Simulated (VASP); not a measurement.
# HfW2 (Fd-3m) in VASP: single point with r2SCAN

Aim: the single point of HfW2 with r2SCAN.

Everything below comes from runs of VASP 6.6.1. Logs are shortened: lines on timing, memory, paths and dates and some standing lists are left out, and cuts for length are marked.

## 1. Starting point

The structure is cubic, space group Fd-3m (No. 227). Conventional cell: a = 7.516 Å, b = 7.516 Å, c = 7.516 Å, α = 90.00°, β = 90.00°, γ = 90.00°. Around Hf (site symmetry -43m) lie 12 W at 3.12 Å and 4 Hf at 3.25 Å. Around W (site symmetry -3m) lie 6 W at 2.66 Å.

## 2. Single point, r2SCAN

The input, POSCAR:

```
HfW2
1.0
    0.0000000000      3.7579213000      3.7579213000
    3.7579213000      0.0000000000      3.7579213000
    3.7579213000      3.7579213000      0.0000000000
Hf W
2 4
Direct
    0.0000000000      0.0000000000      0.0000000000
    0.2500000000      0.2500000000      0.2500000000
    0.6250000000      0.6250000000      0.6250000000
    0.1250000000      0.6250000000      0.6250000000
    0.6250000000      0.6250000000      0.1250000000
    0.6250000000      0.1250000000      0.6250000000
```

The input, INCAR.step1:

```
PREC = Accurate
ENCUT = 520
ISMEAR = -1
SIGMA = 0.1
LREAL = F
LASPH = T
NELM = 100
NBANDS = 47
GGA = PE
ALGO = Normal
EDIFF = 1E-4
LWAVE = T
LCHARG = F
```

The input, INCAR.step2:

```
PREC = Accurate
ENCUT = 520
EDIFF = 1E-7
ISMEAR = -1
SIGMA = 0.1
LREAL = F
LASPH = T
NELM = 100
ALGO = Normal
ISIF = 2
LWAVE = F
LCHARG = F
METAGGA = R2SCAN
LMIXTAU = T
NBANDS = 47
ISTART = 1
```

The input, KPOINTS:

```
Automatic mesh
0
Gamma
  8 8 8
```

Potentials or basis: VASP PAW PBE potentials, release 64 (Hf_pv, W_sv).

Launch:

```
$ cat potpaw_PBE.64/Hf_pv/POTCAR potpaw_PBE.64/W_sv/POTCAR > POTCAR
$ cp INCAR.step1 INCAR
$ mpirun -np 1 vasp_std > vasp.out
$ cp INCAR.step2 INCAR
$ mpirun -np 1 vasp_std > vasp.out
```

OUTCAR:

```text
PREC = Accurate
   ENCUT = 520
   EDIFF = 1E-7
   ISMEAR = -1
   LREAL = F
   LASPH = T
   NELM = 100
   ISIF = 2
   METAGGA = R2SCAN
   ISTART = 1

 ion  position               nearest neighbor table
   1  0.000  0.000  0.000-   3 3.12   5 3.12   6 3.12   3 3.12   4 3.12   5 3.12   3 3.12   4 3.12
                             6 3.12   4 3.12   5 3.12   6 3.12   2 3.25   2 3.25   2 3.25   2 3.25
   2  0.250  0.250  0.250-   4 3.12   5 3.12   6 3.12   3 3.12   4 3.12   6 3.12   3 3.12   4 3.12
                             5 3.12   3 3.12   5 3.12   6 3.12   1 3.25   1 3.25   1 3.25   1 3.25
   3  0.625  0.625  0.625-   4 2.66   5 2.66   6 2.66   5 2.66   6 2.66   4 2.66   1 3.12   2 3.12
                             1 3.12   2 3.12   1 3.12   2 3.12
   4  0.125  0.625  0.625-   3 2.66   5 2.66   6 2.66   3 2.66   5 2.66   6 2.66   2 3.12   1 3.12
                             1 3.12   2 3.12   2 3.12   1 3.12
   5  0.625  0.625  0.125-   3 2.66   3 2.66   4 2.66   6 2.66   6 2.66   4 2.66   1 3.12   2 3.12
                             1 3.12   2 3.12   1 3.12   2 3.12
   6  0.625  0.125  0.625-   3 2.66   5 2.66   3 2.66   4 2.66   5 2.66   4 2.66   2 3.12   1 3.12
                             2 3.12   2 3.12   1 3.12   1 3.12

  LATTYP: Found a face centered cubic cell.
 ALAT       =     7.5158426000

  Lattice vectors:

 A1 = (   0.0000000000,   3.7579213000,   3.7579213000)
 A2 = (   3.7579213000,   0.0000000000,   3.7579213000)
 A3 = (   3.7579213000,   3.7579213000,   0.0000000000)

Analysis of symmetry for initial positions (statically):
=====================================================================
 Subroutine PRICEL returns:
 Original cell was already a primitive cell.

 Routine SETGRP: Setting up the symmetry group for a
 face centered cubic supercell.

 Subroutine GETGRP returns: Found 48 space group operations
 (whereof 24 operations were pure point group operations)
 out of a pool of 48 trial point group operations.

The static configuration has the point symmetry T_d .
 The point group associated with its full space group is O_h .

Analysis of symmetry for dynamics (positions and initial velocities):
=====================================================================
 Subroutine PRICEL returns:
 Original cell was already a primitive cell.

 Routine SETGRP: Setting up the symmetry group for a
 face centered cubic supercell.

 Subroutine GETGRP returns: Found 48 space group operations
 (whereof 24 operations were pure point group operations)
 out of a pool of 48 trial point group operations.

The dynamic configuration has the point symmetry T_d .
 The point group associated with its full space group is O_h .

 Subroutine INISYM returns: Found 48 space group operations
 (whereof 24 operations are pure point group operations),
 and found     1 'primitive' translations

----------------------------------------------------------------------------------------

                                     Primitive cell

  volume of cell :     106.1385

  direct lattice vectors                    reciprocal lattice vectors
     0.000000000  3.757921300  3.757921300    -0.133052281  0.133052281  0.133052281
     3.757921300  0.000000000  3.757921300     0.133052281 -0.133052281  0.133052281
     3.757921300  3.757921300  0.000000000     0.133052281  0.133052281 -0.133052281

  length of vectors
     5.314503269  5.314503269  5.314503269     0.230453310  0.230453310  0.230453310

  position of ions in fractional coordinates (direct lattice)
     0.000000000  0.000000000  0.000000000
     0.250000000  0.250000000  0.250000000
     0.625000000  0.625000000  0.625000000
     0.125000000  0.625000000  0.625000000
     0.625000000  0.625000000  0.125000000
     0.625000000  0.125000000  0.625000000

  ion indices of the primitive-cell ions
   primitive index   ion index
                 1           1
                 2           2
                 3           3
                 4           4
                 5           5
                 6           6

----------------------------------------------------------------------------------------

 KPOINTS: Automatic mesh

Automatic generation of k-mesh.
 Grid dimensions read from file:
 generate k-points for:    8    8    8

 Generating k-lattice:

  Cartesian coordinates                     Fractional coordinates (reciprocal lattice)
    -0.016631535  0.016631535  0.016631535     0.125000000  0.000000000  0.000000000
     0.016631535 -0.016631535  0.016631535     0.000000000  0.125000000  0.000000000
     0.016631535  0.016631535 -0.016631535     0.000000000  0.000000000  0.125000000

  Length of vectors
     0.028806664  0.028806664  0.028806664

  Shift w.r.t. Gamma in fractional coordinates (k-lattice)
     0.000000000  0.000000000  0.000000000

 Subroutine IBZKPT returns following result:
 ===========================================

 Found     29 irreducible k-points:

 Following reciprocal coordinates:
            Coordinates               Weight
  0.000000  0.000000  0.000000      1.000000
  0.125000  0.000000  0.000000      8.000000
  0.250000  0.000000  0.000000      8.000000
  0.375000  0.000000  0.000000      8.000000
  0.500000  0.000000  0.000000      4.000000
  0.125000  0.125000  0.000000      6.000000
[... 16 lines left out ...]
  0.500000  0.250000  0.125000     48.000000
 -0.375000  0.250000  0.125000     24.000000
 [... further k-points ...]
   k-points           NKPTS =     29   k-points in BZ     NKDIM =     29   number of bands    NBANDS=     47
   number of dos      NEDOS =    301   number of ions     NIONS =      6
   total plane-waves  NPLWV =  64000
   dimension x,y,z NGX =    40 NGY =   40 NGZ =   40
   dimension x,y,z NGXF=    80 NGYF=   80 NGZF=   80
   ions per type =               2   4
   NGX,Y,Z   is equivalent  to a cutoff of  12.51, 12.51, 12.51 a.u.
   NGXF,Y,Z  is equivalent  to a cutoff of  25.03, 25.03, 25.03 a.u.
 SYSTEM =  unknown system
   PREC   = accura    normal or accurate (medium, high low for compatibility)
   ISTART =      1    job   : 0-new  1-cont  2-samecut
   ICHARG =      0    charge: 1-file 2-atom 10-const
   ISPIN  =      1    spin polarized calculation?
   LNONCOLLINEAR =      F non collinear calculations
   LSORBIT =      F    spin-orbit coupling
   LASPH  =      T    aspherical Exc in radial PAW
   ENCUT  =  520.0 eV  38.22 Ry    6.18 a.u.   9.88  9.88  9.88*2*pi/ulx,y,z
   NELM   =    100;   NELMIN=  2; NELMDL=  0     # of ELM steps
   EDIFF  = 0.1E-06   stopping-criterion for ELM
   LREAL  =      F    real-space projection
   EDIFFG = 0.1E-05   stopping-criterion for IOM
   NSW    =      0    number of steps for IOM
   IBRION =     -1    ionic relax: 0-MD 1-quasi-New 2-CG
   NFREE  =      0    steps in history (QN), initial steepest desc. (CG)
   ISIF   =      2    stress and relaxation
   ISYM   =      2    0-nonsym 1-usesym 2-fastsym
   POTIM  = 0.5000    time-step for ionic-motion
   TEBEG  =    0.0;   TEEND  =   0.0 temperature during run
   PSTRESS=    0.0 pullay stress
   NELECT =      76.0000    total number of electrons
   NUPDOWN=      -1.0000    fix difference up-down
   EMIN   =  10.00;   EMAX   =-10.00  energy-range for DOS
   EFERMI =   0.00;   METHOD = LEGACY
   ISMEAR =    -1;   SIGMA  =   0.10  broadening in eV -4-tet -1-fermi 0-gaus
   EFERMI_NEDOS =   21; number of points for ismear=-14 and -15
   IALGO  =     38    algorithm
   IMIX   =      4    mixing-type and parameters
     AMIX     =   0.40;   BMIX     =  1.00
     AMIX_MAG =   1.60;   BMIX_MAG =  1.00
  volume/ion in A,a.u.               =      17.69       119.38
  Fermi-wavevector in a.u.,A,eV,Ry     =   1.464609  2.767710 29.185577  2.145079
  Thomas-Fermi vector in A             =   2.580565
   LORBIT       =      0    0 simple, 1 ext, 2 COOP (PROOUT), +10 PAW based schemes
   METAGGA = R2SCAN    functional components
   LHFCALC =     F    Hartree Fock is set to
   AEXX    =    0.0000 exact exchange contribution
   IVDW    =     0    specifies the selected vdW correction
   LEPSILON=     F    determine dielectric tensor
   LRPA    =     F    only Hartree local field effects (RPA)
 non-spin polarized calculation
  energy-cutoff  :      520.00
  volume of cell :      106.14
 maximum number of plane-waves:      2884
   NGX = 19   NGY = 19   NGZ = 19

 number of electron      75.9999990 magnetization

 Free energy of the ion-electron system (eV)
  ---------------------------------------------------
  ext. energy  EPLUGINS =         0.00000000
  ---------------------------------------------------
  free energy    TOTEN  =      -296.74161989 eV

  energy without entropy =     -296.66398900  energy(sigma->0) =     -296.70280445

 E-fermi :   8.2236     XC(G=0): -13.9109

 val. band max:        8.1571456485   @ k =   0.1250   0.0000   0.0000
 cond. band min:       8.2236460477   @ k =  -0.2500   0.3750   0.1250
 fundamental gap:      0.0665003993
 Fermi energy:         8.2235554770

 k-point     1 :       0.0000    0.0000    0.0000
  band No.  band energies     occupation
      1     -67.1653      2.00000
      2     -66.9706      2.00000
      3     -66.9706      2.00000
      4     -66.9706      2.00000
      5     -32.0066      2.00000
      6     -31.1476      2.00000
[... 39 lines left out ...]
     46      11.0382      0.00000
     47      12.7184      0.00000

 k-point     2 :       0.1250    0.0000    0.0000
  band No.  band energies     occupation
      1     -67.1598      2.00000
      2     -66.9762      2.00000
      3     -66.9706      2.00000
      4     -66.9706      2.00000
      5     -31.9628      2.00000
      6     -31.1350      2.00000
[... 39 lines left out ...]
     46      11.0630      0.00000
     47      12.6915      0.00000

 k-point     3 :       0.2500    0.0000    0.0000
  band No.  band energies     occupation
      1     -67.1451      2.00000
      2     -66.9912      2.00000
      3     -66.9706      2.00000
      4     -66.9706      2.00000
      5     -31.8497      2.00000
      6     -31.0878      2.00000
[... 1039 lines left out ...]
     46      11.8667      0.00000
     47      11.9365      0.00000

 k-point    24 :      -0.3750    0.2500    0.1250
  band No.  band energies     occupation
      1     -67.1029      2.00000
      2     -67.0341      2.00000
      3     -66.9706      2.00000
      4     -66.9706      2.00000
      5     -31.5512      2.00000
      6     -31.0618      2.00000
[... 39 lines left out ...]
     46      11.6400      0.00000
     47      11.8898      0.00000

 [... further k-points ...]

------------------------ aborting loop because EDIFF is reached ----------------------------------------

  FORCE on cell =-STRESS in cart. coord.  units (eV):
  Direction    XX          YY          ZZ          XY          YZ          ZX
  --------------------------------------------------------------------------------------
  -------------------------------------------------------------------------------------
  Total        4.5904397      4.5904397      4.5904397      0.0000000      0.0000000      0.0000000
  in kB       69.2933929     69.2933929     69.2933929      0.0000000      0.0000000      0.0000000
  external PRESSURE =      69.2933929 kB  Pullay stress =       0.0000000 kB

 VOLUME and BASIS-vectors are now :
 -----------------------------------------------------------------------------
  energy-cutoff  :      520.00
  volume of cell :      106.14
      direct lattice vectors                 reciprocal lattice vectors
     0.000000000  3.757921300  3.757921300    -0.133052281  0.133052281  0.133052281
     3.757921300  0.000000000  3.757921300     0.133052281 -0.133052281  0.133052281
     3.757921300  3.757921300  0.000000000     0.133052281  0.133052281 -0.133052281

 POSITION                                       TOTAL-FORCE (eV/Angst)
 -----------------------------------------------------------------------------------
      0.00000      0.00000      0.00000        -0.000000     -0.000000     -0.000000
      1.87896      1.87896      1.87896         0.000000      0.000000      0.000000
      4.69740      4.69740      4.69740         0.000000      0.000000      0.000000
      4.69740      2.81844      2.81844         0.000000      0.000000      0.000000
      2.81844      2.81844      4.69740         0.000000      0.000000      0.000000
      2.81844      4.69740      2.81844         0.000000      0.000000      0.000000
 -----------------------------------------------------------------------------------
    total drift:                                0.000000      0.000000      0.000000

  FREE ENERGIE OF THE ION-ELECTRON SYSTEM (eV)
  ---------------------------------------------------
  free  energy   TOTEN  =      -296.7416198937 eV

  energy  without entropy=     -296.6639889991  energy(sigma->0) =     -296.70280445
```

It took 7.5 min on 1 thread of Intel Xeon Platinum 8488C (Sapphire Rapids), shared host; peak memory 0.32 GiB.

Results:

```
Free energy            : -296.7416 eV
Pressure               : 6.9 GPa
Band gap on the k mesh : none (metal or under the smearing width)
```

Caveat: the PAW data sets were made with another functional, which shifts forces and pressure a little. Spin-orbit coupling is left out, which matters for the levels of Hf, W.
